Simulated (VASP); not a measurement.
H₄C (strained database structure), PBE single-point calculation: the unnamed code's output and VASP's

```xyz
5
Lattice="-2.3304 2.2527 2.2527 2.3304 -2.2527 2.2527 2.3304 2.2527 -2.2527" Properties=species:S:1:pos:R:3 pbc="T T T"
H     1.7018    1.6239   -1.6239
H    -1.7018    1.6239    1.6239
H     1.7018   -1.6239    1.6239
H     0.6286    0.6288    0.6288
C     0.0000    0.0000    0.0000
```

The unnamed code printed

```
SCF 1 converged in 6 iterations: F = -315.706236 eV  dr2 = 6.84e-9
  greatest PAW one-centre occupation: 0.661 electrons in one spin orbital (limit 2), on the C atom at site 4 (counted from 0), in its partial waves of l = 0
NSCF: frozen V_eff on 4 k-points
SCF converged after 6 iterations
Free energy (F): -315.706236 eV
Harris-Foulkes:  -315.706236 eV  (|F-HF|=1.99e-9)
Internal energy: -315.706236 eV  (E = F + TS)
E sigma→0 (E₀):  -315.706236 eV
Fermi energy:    -1.506608 eV
--- Per-component energies (eV) ---
  E_band       = -63.983835
  E_kinetic    = 147.425339
  E_local      = -325.699066  (includes V_loc(G=0)·N_el)
  E_nonlocal   = 34.165695
  E_hartree    = 98.207776
  E_xc         = -84.498669
  E_vxc        = -106.357741  (∫ρ·V_xc dr)
  E_paw        = -101.863696  (= ΣΔE_a)
  E_vpaw       = -9.926865  (= ΣTr[D̂ρ^β])
  E_aug_tail   = -0.005747  (compensation charges beyond the density's cutoff)
  E_ewald      = -83.437868
  E_smearing   = -0.000000  (= −TS)
  E_closure    = 0.000000  (closes the sum)
  Σ components = -315.706236   (vs F -315.706236, Δ=0.00e0)
--- Forces (eV/Å), atoms counted from 1 ---
  atom   1  H     -0.10875404    -0.10980347     0.10980347
  atom   2  H      0.10875404    -0.10980347    -0.10980347
  atom   3  H     -0.10875404     0.10980347    -0.10980347
  atom   4  H      0.10875404     0.10980347     0.10980347
  atom   5  C      0.00000000    -0.00000000     0.00000000
  max |Σ_I F_I| component: 6.94e-17 eV/Å
--- Stress (GPa, compression-positive) ---
        1.762221       0.000000      -0.000000
        0.000000       1.756458       0.000000
        0.000000       0.000000       1.756458
  P = ⅓ Tr σ = 1.7584 GPa (17.584 kbar)
--- Band table (eV; the first three rows and the last of 59) ---
  k-point 0: bands = ["-14.1549", "-5.4999", "-5.4999", "-5.4814", "2.4136", "7.0175", "7.0175", "7.2515", "11.8734"]
  k-point 1: bands = ["-14.0947", "-5.7088", "-5.5675", "-5.4929", "2.7296", "6.8448", "6.9036", "7.5267", "10.6668"]
  k-point 2: bands = ["-13.9419", "-6.2043", "-5.7234", "-5.5012", "3.4594", "6.3254", "6.5431", "8.5731", "10.3089"]
  k-point 58: bands = ["-13.3934", "-6.5173", "-6.4265", "-6.4265", "5.2158", "5.3947", "9.0889", "9.3759", "9.3759"]
```

Datasets and cutoffs are each program's own. VASP's cell holds 8 valence electrons and the unnamed code's 8. The unnamed code's stress includes a Pulay correction; VASP's doesn't.

Problem. What does VASP give for the same cell and level of theory?

Solution. gap between bands v and c 7.90 eV; least direct gap 7.90 eV; pressure 1.6 GPa; largest force 0.21 eV/Å.

From OUTCAR

```
k-points           NKPTS =     59   k-points in BZ     NKDIM =     59   number of bands    NBANDS=     12

   NELECT =       8.0000    total number of electrons

   dimension x,y,z NGX =    30 NGY =   30 NGZ =   30
   dimension x,y,z NGXF=    60 NGYF=   60 NGZF=   60

  energy-cutoff  :      520.00
  volume of cell :       47.30
      direct lattice vectors                 reciprocal lattice vectors
    -2.330405466  2.252687739  2.252687739     0.000000000  0.221957083  0.221957083
     2.330405466 -2.252687739  2.252687739     0.214554938  0.000000000  0.221957083
     2.330405466  2.252687739 -2.252687739     0.214554938  0.221957083  0.000000000

 k-points in reciprocal lattice and weights: KPOINTS created by Atomic Simulation Env
   0.00000000  0.00000000  0.00000000       0.002
   0.12500000  0.00000000  0.00000000       0.008
   0.25000000  0.00000000  0.00000000       0.008
   0.37500000  0.00000000  0.00000000       0.008
   0.50000000  0.00000000  0.00000000       0.004
  -0.00000000  0.12500000  0.00000000       0.016
   0.12500000  0.12500000  0.00000000       0.031
   0.25000000  0.12500000 -0.00000000       0.031
   ...

 E-fermi :  -5.6525

 k-point     1 :       0.0000    0.0000    0.0000
  band No.  band energies     occupation
      1     -14.7889      2.00000
      2      -6.1306      2.00000
      3      -6.1306      2.00000
      4      -6.1123      2.00000
      5       1.7832      0.00000
      6       6.3807      0.00000
      7       6.3807      0.00000
      8       6.6147      0.00000
      9      11.2377      0.00000
     10      11.7261      0.00000
     11      11.8879      0.00000
     12      12.1746      0.00000

 k-point     2 :       0.1250    0.0000    0.0000
  band No.  band energies     occupation
      1     -14.7269      2.00000
      2      -6.3440      2.00000
      3      -6.1872      2.00000
      4      -6.1379      2.00000
      5       2.1089      0.00000
      6       6.0705      0.00000
      7       6.4459      0.00000
      8       6.7680      0.00000
      9      10.2989      0.00000
     10      10.6776      0.00000
     11      12.6073      0.00000
     12      13.3061      0.00000

 k-point     3 :       0.2500    0.0000    0.0000
  band No.  band energies     occupation
      1     -14.5694      2.00000
      2      -6.8292      2.00000
      3      -6.3614      2.00000
      4      -6.1560      2.00000
      5       2.8550      0.00000
      6       5.4871      0.00000
      7       5.9798      0.00000
      8       7.8425      0.00000
      9       9.9861      0.00000
     10      10.3385      0.00000
     11      14.2700      0.00000
     12      14.4009      0.00000

 k-point     4 :       0.3750    0.0000    0.0000
  band No.  band energies     occupation
      1     -14.3988      2.00000
      2      -7.2885      2.00000
      3      -6.5247      2.00000
      4      -6.1741      2.00000
      5       3.4359      0.00000
      6       5.0349      0.00000
      7       5.7938      0.00000
      8       9.3581      0.00000
      9      10.4286      0.00000
     10      10.4573      0.00000
     11      12.4294      0.00000
     12      14.0083      0.00000

 k-point     5 :       0.5000    0.0000    0.0000
  band No.  band energies     occupation
      1     -14.3238      2.00000
      2      -7.4745      2.00000
      3      -6.5895      2.00000
      4      -6.1817      2.00000
      5       3.5566      0.00000
      6       4.8718      0.00000
      7       5.9341      0.00000
      8      10.5237      0.00000
      9      10.5974      0.00000
     10      10.8063      0.00000
     11      11.3782      0.00000
     12      13.3451      0.00000

 k-point     6 :      -0.0000    0.1250    0.0000
  band No.  band energies     occupation
      1     -14.7287      2.00000
      2      -6.3397      2.00000
      3      -6.1983      2.00000
      4      -6.1237      2.00000
      5       2.0993      0.00000
      6       6.2079      0.00000
      7       6.2671      0.00000
      8       6.8900      0.00000
      9      10.0319      0.00000
     10      10.8631      0.00000
     11      12.8497      0.00000
     12      13.2898      0.00000

 k-point     7 :       0.1250    0.1250    0.0000
  band No.  band energies     occupation
      1     -14.6188      2.00000
      2      -6.6799      2.00000
      3      -6.2789      2.00000
      4      -6.1899      2.00000
      5       2.6542      0.00000
      6       5.7831      0.00000
      7       5.9801      0.00000
      8       7.5740      0.00000
      9       9.4051      0.00000
     10      11.0960      0.00000
     11      13.1947      0.00000
     12      14.6097      0.00000

 ...

  Total        0.4867038      0.4854290      0.4854290      0.0000000      0.0000000      0.0000000
  in kB       16.4847303     16.4415527     16.4415527      0.0000000      0.0000000      0.0000000
  external PRESSURE =      16.4559452 kB  Pullay stress =       0.0000000 kB

 POSITION                                       TOTAL-FORCE (eV/Angst)
 -----------------------------------------------------------------------------------
      1.70181      1.62391     -1.62391        -0.121172     -0.122319      0.122319
      2.95900      1.62391      1.62391         0.121172     -0.122319     -0.122319
      1.70181     -1.62391      1.62391        -0.121172      0.122319     -0.122319
      0.62860      0.62877      0.62877         0.121172      0.122319      0.122319
      0.00000      0.00000      0.00000         0.000000      0.000000      0.000000
 -----------------------------------------------------------------------------------
    total drift:                               -0.000000     -0.000000     -0.000001

  FREE ENERGIE OF THE ION-ELECTRON SYSTEM (eV)
  ---------------------------------------------------
  free  energy   TOTEN  =       -24.0387821895 eV

  energy  without entropy=      -24.0387821895  energy(sigma->0) =      -24.03878219
```

The PBE single point behind this (5 atoms in its input) took 32 s (wall time) on one MPI rank of Intel Xeon Platinum 8488C. Command: `mpirun -np 1 vasp_std`. The host was shared with other jobs.
